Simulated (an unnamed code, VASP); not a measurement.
TaRu: VASP beside the unnamed code

```
CELL_PARAMETERS angstrom
3.02369 0.00000 0.00000
0.00000 3.02369 0.00000
0.00000 0.00000 3.38663
ATOMIC_POSITIONS crystal
Ta 0.50000 0.50000 0.50000
Ru 0.00000 0.00000 0.00000
```

Alike in both runs: functional PBEsol; k mesh 14 × 14 × 12; occupations gaussian, width 0.1 eV; no spin polarisation.

The unnamed code relaxed the structure, and its values are those at the end. VASP's run is a single point on that final structure, the one shown.

|  | VASP | unnamed code |
| --- | --- | --- |
| version | VASP 6.6.1 | unnamed code |
| potentials or method | VASP PAW PBE potentials, release 64 (Ta_pv, Ru_pv) | scalar-relativistic, plane waves, PAW |
| plane-wave cutoff (eV) | 520 | 420 |
| valence electrons in the cell | 25 | 29 |

```csv
,VASP,unnamed code,unnamed code less VASP
gap on the k mesh at the Fermi level (eV),none,none,-
pressure (GPa),0.2,0.0,-0.15
```

A gap of «none» marks a metal or a gap that the smearing closes. The two sets of potentials don't hold the same shells in valence.

Caveats: the PAW data sets were made with another functional, which shifts forces and pressure a little (VASP). The runs have no spin-orbit coupling, so splittings on Ta are missing.

Run times:

|  | VASP | unnamed code |
| --- | --- | --- |
| wall time | not given | 37 s |
| run on | 1 core | 1 thread |
| processor | AMD EPYC 9R45 (Zen 5) | Intel Xeon Platinum 8488C (Sapphire Rapids) |
| launch command | `mpirun -np 1 vasp_std > vasp.out` | `dft run input.yaml --threads 1 --pin off --max-ram 2560MiB --backend cpu --events-out ev --progress --plain --runs-dir out` |

Each run was timed once on a shared host, so it is rough. The unnamed code's time covers its whole relaxation, of 6 steps. The unnamed code was a development build.
